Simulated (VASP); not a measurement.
Here is a VASP 6.6.1 calculation.

INCAR

```
SYSTEM = Cs4Zr2F11
PREC = Accurate ; ENCUT = 520
EDIFF = 1E-6 ; ISMEAR = -1
SIGMA = 0.1 ; LREAL = Auto
LASPH = .TRUE. ; NELM = 100
ALGO = Fast ; ISIF = 2
LWAVE = .FALSE. ; LCHARG = .TRUE.
GGA = PE ; LELF = .TRUE.
LVHAR = .TRUE. ; NBANDS = 82
```

File KPOINTS:

```
regular mesh
0
G
  3 3 2
  0 0 0
```

Contents of POSCAR:

```
Cs4Zr2F11
1.0
    3.2083750300      5.5570685600      0.0000000000
   -3.2083760000      5.5570691200      0.0000000000
    0.0000000000      0.0000000000     10.0305560000
Zr F Cs
2 11 4
Direct
    0.0075151383     -0.0016355994     -0.0010057269
   -0.0215636773     -0.0051176557      0.4953476158
    0.1609140455      0.6983326161      0.1151482530
    0.1610945836      0.1478560616      0.1124299590
    0.7032261012      0.1507716252      0.1107271621
    0.8458368632      0.3119129028      0.3970610403
    0.3080407628      0.9318578283      0.4464259010
    0.8089479036      0.8412328401      0.3981915858
    0.1520191018      0.6809791902      0.6001054179
    0.6588431454      0.1541199960      0.6013602835
    0.8564756913      0.3047467697      0.8901221428
    0.3136187678      0.8441010728      0.8889749481
    0.8576952672      0.8407315971      0.8909606805
    0.3310086503      0.3423198803      0.3447235627
    0.6728986135      0.6667202065      0.1530000929
    0.3421923614      0.3307350597      0.8441725464
    0.6687474591      0.6552413586      0.6532389630
```

Potentials or basis: VASP PAW PBE potentials, release 64 (Zr_sv, F, Cs_sv).

The run is started by

```sh
$ cat potpaw_PBE.64/Zr_sv/POTCAR potpaw_PBE.64/F/POTCAR potpaw_PBE.64/Cs_sv/POTCAR > POTCAR
$ mpirun -np 1 vasp_std > vasp.out
```

(1) What does it give for the largest force?

(2) Predict the band gap on the k mesh.

(3) What does it give for the pressure?

## Answers

(1) 0.153 eV/Å.

(2) none (metal or under the smearing width).

(3) 1.7 GPa.

Caveat: the k mesh is coarse (spacing up to 0.38 Å⁻¹), so the values aren't converged; an odd number of electrons without spin polarisation forces a metal; a magnetic or distorted state may lie lower.

Run time: the PBE single point behind this (17 atoms in its input) took 11 min of wall time on one MPI rank of Intel Xeon Platinum 8488C (Sapphire Rapids). The host was shared with other jobs.
